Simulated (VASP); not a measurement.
# TaAl3 (I4/mmm) in VASP: further runs, part 2 of 2

VASP 6.6.1. Earlier steps stand in the parts before.

**4. Single point, PBEsol (14.75 Å³/atom)**

INCAR

```
ALGO = Fast
EDIFF = 1E-6
ENCUT = 520
GGA = PS
ISIF = 2
ISMEAR = 0
LASPH = T
LCHARG = F
LREAL = F
LWAVE = F
NBANDS = 18
NELM = 60
PREC = Accurate
SIGMA = 0.15
```

KPOINTS

```
k-points
0
Gamma
  16 16 16
```

POSCAR

```
TaAl3
1.0
   -1.8058401853      1.8058401853      4.5239908321
    1.8058401853     -1.8058401853      4.5239908321
    1.8058401853      1.8058401853     -4.5239908321
Ta Al
1 3
Direct
    0.5000000000      0.5000000000      0.0000000000
    0.0000000000      0.0000000000      0.0000000000
    0.7500000000      0.2500000000      0.5000000000
    0.2500000000      0.7500000000      0.5000000000
```

Potentials or basis: VASP PAW PBE potentials, release 64 (Ta_pv, Al).

The run is started by

```sh
$ cat potpaw_PBE.64/Ta_pv/POTCAR potpaw_PBE.64/Al/POTCAR > POTCAR
$ mpirun -np 1 vasp_std > vasp.out
```

OUTCAR:

```text
EDIFF = 1E-6
   ENCUT = 520
   GGA = PS
   ISIF = 2
   ISMEAR = 0
   LASPH = T
   LREAL = F
   NELM = 60
   PREC = Accurate

 ion  position               nearest neighbor table
   1  0.500  0.500  0.000-   2 2.55   2 2.55   2 2.55   2 2.55   4 2.89   3 2.89   4 2.89   3 2.89
                             4 2.89   4 2.89   3 2.89   3 2.89
   2  0.000  0.000  0.000-   1 2.55   1 2.55   1 2.55   1 2.55   4 2.89   3 2.89   4 2.89   4 2.89
[... 711 lines left out ...]
  Direction    XX          YY          ZZ          XY          YZ          ZX
  --------------------------------------------------------------------------------------
  -------------------------------------------------------------------------------------
  Total        8.4302161      8.4302161     -4.5725051      0.0000000      0.0000000      0.0000000
  in kB      228.8805859    228.8805859   -124.1436329      0.0000000      0.0000000      0.0000000
  external PRESSURE =     111.2058463 kB  Pullay stress =       0.0000000 kB

 VOLUME and BASIS-vectors are now :
 -----------------------------------------------------------------------------
  energy-cutoff  :      520.00
  volume of cell :       59.01
      direct lattice vectors                 reciprocal lattice vectors
    -1.805840185  1.805840185  4.523990832     0.000000000  0.276879429  0.110521886
     1.805840185 -1.805840185  4.523990832     0.276879429  0.000000000  0.110521886
     1.805840185  1.805840185 -4.523990832     0.276879429  0.276879429  0.000000000

 POSITION                                       TOTAL-FORCE (eV/Angst)
 -----------------------------------------------------------------------------------
      0.00000      0.00000      4.52399        -0.000000     -0.000000     -0.000000
      0.00000      0.00000      0.00000        -0.000000     -0.000000     -0.000000
      0.00000      1.80584      2.26200         0.000000      0.000000     -0.000000
      1.80584      0.00000      2.26200        -0.000000      0.000000      0.000000
 -----------------------------------------------------------------------------------
    total drift:                               -0.000000     -0.000000      0.000000

  FREE ENERGIE OF THE ION-ELECTRON SYSTEM (eV)
  ---------------------------------------------------
  free  energy   TOTEN  =       -25.4939330430 eV

  energy  without entropy=      -25.4836919169  energy(sigma->0) =      -25.48881248
```

stdout:

```text
POSCAR found type information on POSCAR TaAl
 POSCAR found :  2 types and       4 ions
 scaLAPACK will be used
 -----------------------------------------------------------------------------
|                                                                             |
|                                                                             |
|     You enforced a specific xc type in the INCAR file but a different       |
|     I HOPE YOU KNOW WHAT YOU ARE DOING!                                     |
|                                                                             |
 -----------------------------------------------------------------------------

 LDA part: xc-table for (Slater+PW92), standard interpolation
 POSCAR, INCAR and KPOINTS ok, starting setup
 FFT: planning ... GRIDC
 FFT: planning ... GRID_SOFT
 FFT: planning ... GRID
 WAVECAR not read
 entering main loop
```

It took 12 min on 1 thread of AMD EPYC 7R43 (Zen 3), shared host; peak memory 0.47 GiB.

Results:

```
Free energy            : -25.4939 eV
Pressure               : 11.1 GPa
Band gap on the k mesh : zero (bands 10 and 11 overlap by 0.94 eV)
```

Caveat: the stress differs along the axes, from -12 to 23 GPa; the PAW data sets were made with another functional, which shifts forces and pressure a little; spin-orbit coupling is left out, which moves the levels of the heavy elements.

**5. Single point, PBEsol (14.75 Å³/atom)**

INCAR: that of step 4 with these lines changed.

```diff
@@ -11,3 +11,3 @@
 NBANDS = 18
-NELM = 60
+NELM = 100
 PREC = Accurate
```

KPOINTS is that of step 4.

POSCAR

```
TaAl3
1.0
   -1.9309560826      1.9309560826      3.9567221089
    1.9309560826     -1.9309560826      3.9567221089
    1.9309560826      1.9309560826     -3.9567221089
Ta Al
1 3
Direct
    0.5000000000      0.5000000000      0.0000000000
    0.0000000000      0.0000000000      0.0000000000
    0.7500000000      0.2500000000      0.5000000000
    0.2500000000      0.7500000000      0.5000000000
```

Potentials or basis: VASP PAW PBE potentials, release 64 (Ta_pv, Al).

The run is started by

```sh
$ cat potpaw_PBE.64/Ta_pv/POTCAR potpaw_PBE.64/Al/POTCAR > POTCAR
$ mpirun -np 1 vasp_std > vasp.out
```

OUTCAR:

```text
EDIFF = 1E-6
   ENCUT = 520
   GGA = PS
   ISIF = 2
   ISMEAR = 0
   LASPH = T
   LREAL = F
   NELM = 100
   PREC = Accurate

 ion  position               nearest neighbor table
   1  0.500  0.500  0.000-   2 2.73   2 2.73   2 2.73   2 2.73   4 2.76   3 2.76   4 2.76   3 2.76
                             4 2.76   4 2.76   3 2.76   3 2.76
   2  0.000  0.000  0.000-   1 2.73   1 2.73   1 2.73   1 2.73   4 2.76   3 2.76   4 2.76   4 2.76
[... 711 lines left out ...]
  Direction    XX          YY          ZZ          XY          YZ          ZX
  --------------------------------------------------------------------------------------
  -------------------------------------------------------------------------------------
  Total        0.9965783      0.9965783      8.0947108      0.0000000     -0.0000000      0.0000000
  in kB       27.0571263     27.0571263    219.7716080      0.0000000     -0.0000000      0.0000000
  external PRESSURE =      91.2952869 kB  Pullay stress =       0.0000000 kB

 VOLUME and BASIS-vectors are now :
 -----------------------------------------------------------------------------
  energy-cutoff  :      520.00
  volume of cell :       59.01
      direct lattice vectors                 reciprocal lattice vectors
    -1.930956083  1.930956083  3.956722109     0.000000000  0.258939084  0.126367227
     1.930956083 -1.930956083  3.956722109     0.258939084  0.000000000  0.126367227
     1.930956083  1.930956083 -3.956722109     0.258939084  0.258939084  0.000000000

 POSITION                                       TOTAL-FORCE (eV/Angst)
 -----------------------------------------------------------------------------------
      0.00000      0.00000      3.95672         0.000000     -0.000000      0.000000
      0.00000      0.00000      0.00000         0.000000     -0.000000      0.000000
     -0.00000      1.93096      1.97836         0.000000      0.000000     -0.000000
      1.93096     -0.00000      1.97836        -0.000000     -0.000000     -0.000000
 -----------------------------------------------------------------------------------
    total drift:                               -0.000000      0.000000      0.000000

  FREE ENERGIE OF THE ION-ELECTRON SYSTEM (eV)
  ---------------------------------------------------
  free  energy   TOTEN  =       -25.8184062805 eV

  energy  without entropy=      -25.8114647898  energy(sigma->0) =      -25.81493554
```

stdout:

```text
POSCAR found type information on POSCAR TaAl
 POSCAR found :  2 types and       4 ions
 scaLAPACK will be used
 -----------------------------------------------------------------------------
|                                                                             |
|                                                                             |
|     You enforced a specific xc type in the INCAR file but a different       |
|     I HOPE YOU KNOW WHAT YOU ARE DOING!                                     |
|                                                                             |
 -----------------------------------------------------------------------------

 LDA part: xc-table for (Slater+PW92), standard interpolation
 POSCAR, INCAR and KPOINTS ok, starting setup
 FFT: planning ... GRIDC
 FFT: planning ... GRID_SOFT
 FFT: planning ... GRID
 WAVECAR not read
 entering main loop
```

It took 9 min on 1 thread of AMD EPYC 7R43 (Zen 3), shared host; peak memory 0.45 GiB.

Results:

* Free energy: -25.8184 eV
* Pressure: 9.1 GPa
* Band gap on the k mesh: zero (bands 10 and 11 overlap by 0.34 eV)

Caveat: the stress differs along the axes, from 3 to 22 GPa; the PAW data sets were made with another functional, which shifts forces and pressure a little; spin-orbit coupling is left out, which moves the levels of the heavy elements.

**6. Single point, PBEsol (14.75 Å³/atom)**

INCAR

```
PREC = Accurate
ENCUT = 520
EDIFF = 1E-6
ISMEAR = 0
SIGMA = 0.15
LREAL = F
LASPH = T
NELM = 60
ALGO = Fast
ISIF = 2
LWAVE = F
LCHARG = F
GGA = PS
NBANDS = 18
```

KPOINTS

```
Automatic mesh
0
Gamma
  16 16 16
```

POSCAR

```
TaAl3
1.0
   -1.8301983471      1.8301983471      4.4043723224
    1.8301983471     -1.8301983471      4.4043723224
    1.8301983471      1.8301983471     -4.4043723224
Ta Al
1 3
Direct
    0.5000000000      0.5000000000      0.0000000000
    0.0000000000      0.0000000000      0.0000000000
    0.7500000000      0.2500000000      0.5000000000
    0.2500000000      0.7500000000      0.5000000000
```

Potentials or basis: VASP PAW PBE potentials, release 64 (Ta_pv, Al).

The run is started by

```sh
$ cat potpaw_PBE.64/Ta_pv/POTCAR potpaw_PBE.64/Al/POTCAR > POTCAR
$ mpirun -np 1 vasp_std > vasp.out
```

OUTCAR:

```text
PREC = Accurate
   ENCUT = 520
   EDIFF = 1E-6
   ISMEAR = 0
   LREAL = F
   LASPH = T
   NELM = 60
   ISIF = 2
   GGA = PS

 ion  position               nearest neighbor table
   1  0.500  0.500  0.000-   2 2.59   2 2.59   2 2.59   2 2.59   4 2.86   3 2.86   4 2.86   3 2.86
                             4 2.86   4 2.86   3 2.86   3 2.86
   2  0.000  0.000  0.000-   1 2.59   1 2.59   1 2.59   1 2.59   4 2.86   3 2.86   4 2.86   4 2.86
                             3 2.86   3 2.86   4 2.86   3 2.86
   3  0.750  0.250  0.500-   4 2.59   4 2.59   4 2.59   4 2.59   2 2.86   1 2.86   2 2.86   2 2.86
[... 711 lines left out ...]
  --------------------------------------------------------------------------------------
  -------------------------------------------------------------------------------------
  Total        6.4786336      6.4786336     -2.1093645      0.0000000      0.0000000      0.0000000
  in kB      175.8950704    175.8950704    -57.2693016      0.0000000      0.0000000      0.0000000
  external PRESSURE =      98.1736131 kB  Pullay stress =       0.0000000 kB

 VOLUME and BASIS-vectors are now :
 -----------------------------------------------------------------------------
  energy-cutoff  :      520.00
  volume of cell :       59.01
      direct lattice vectors                 reciprocal lattice vectors
    -1.830198347  1.830198347  4.404372322     0.000000000  0.273194433  0.113523554
     1.830198347 -1.830198347  4.404372322     0.273194433  0.000000000  0.113523554
     1.830198347  1.830198347 -4.404372322     0.273194433  0.273194433  0.000000000

 POSITION                                       TOTAL-FORCE (eV/Angst)
 -----------------------------------------------------------------------------------
      0.00000      0.00000      4.40437        -0.000000      0.000000     -0.000000
      0.00000      0.00000      0.00000        -0.000000      0.000000     -0.000000
     -0.00000      1.83020      2.20219         0.000000     -0.000000     -0.000000
      1.83020     -0.00000      2.20219        -0.000000      0.000000      0.000000
 -----------------------------------------------------------------------------------
    total drift:                               -0.000000     -0.000000      0.000000

  FREE ENERGIE OF THE ION-ELECTRON SYSTEM (eV)
  ---------------------------------------------------
  free  energy   TOTEN  =       -25.7832544215 eV

  energy  without entropy=      -25.7752508703  energy(sigma->0) =      -25.77925265
```

stdout:

```text
POSCAR found type information on POSCAR TaAl
 POSCAR found :  2 types and       4 ions
 scaLAPACK will be used
 -----------------------------------------------------------------------------
|                                                                             |
|                                                                             |
|     You enforced a specific xc type in the INCAR file but a different       |
|     I HOPE YOU KNOW WHAT YOU ARE DOING!                                     |
|                                                                             |
 -----------------------------------------------------------------------------

 LDA part: xc-table for (Slater+PW92), standard interpolation
 POSCAR, INCAR and KPOINTS ok, starting setup
 FFT: planning ... GRIDC
 FFT: planning ... GRID_SOFT
 FFT: planning ... GRID
 WAVECAR not read
 entering main loop
```

Wall time 9.6 min (1 thread of AMD EPYC 7R43 (Zen 3), shared host); peak memory 0.48 GiB.

What came out:

```yaml
Free_energy: -25.7833 eV
Pressure: 9.8 GPa
Band_gap_on_the_k_mesh: zero (bands 10 and 11 overlap by 0.78 eV)
```

Caveat: the stress differs along the axes, from -6 to 18 GPa; the PAW data sets were made with another functional, which shifts forces and pressure a little; spin-orbit coupling is left out, which moves the levels of the heavy elements.

**7. The runs side by side**

| cell | further INCAR settings | gap on the mesh (eV) | pressure (GPa) |
| --- | --- | --- | --- |
| a = 4.876 Å, angles 134.0, 134.0, 67.1°, 4 atoms | ALGO = Fast; EDIFF = 1e-07; NBANDS = 18 | none | 8.7 |
| a = 4.743 Å, angles 131.3, 131.3, 71.4°, 4 atoms | ALGO = Fast; EDIFF = 1e-06; NBANDS = 18 | none | 9.8 |
| a = 5.195 Å, angles 139.3, 139.3, 58.9°, 4 atoms | ALGO = Fast; EDIFF = 1e-06; NBANDS = 18 | none | 11.1 |
| a = 4.808 Å, angles 132.6, 132.6, 69.2°, 4 atoms | ALGO = Fast; EDIFF = 1e-06; NBANDS = 18 | none | 9.1 |
| a = 5.109 Å, angles 138.0, 138.0, 60.9°, 4 atoms | ALGO = Fast; EDIFF = 1e-06; NBANDS = 18 | none | 9.8 |

Alike in all rows: task single point; level PBEsol; potentials or basis VASP PAW PBE potentials, release 64 (Ta_pv, Al); no spin polarisation; k mesh 16 × 16 × 16; cutoff (eV) 520; smearing gaussian 0.15 eV.

Caveats: the PAW data sets were made with another functional, which shifts forces and pressure a little; spin-orbit coupling is left out, which moves the levels of the heavy elements; the stress differs along the axes, from 5 to 15 GPa (at least some runs); the stress differs along the axes, from 1 to 28 GPa (at least some runs); the stress differs along the axes, from -12 to 23 GPa (at least some runs); the stress differs along the axes, from 3 to 22 GPa (at least some runs); the stress differs along the axes, from -6 to 18 GPa (at least some runs).

Absolute energies hang on the potentials; compare differences alone.
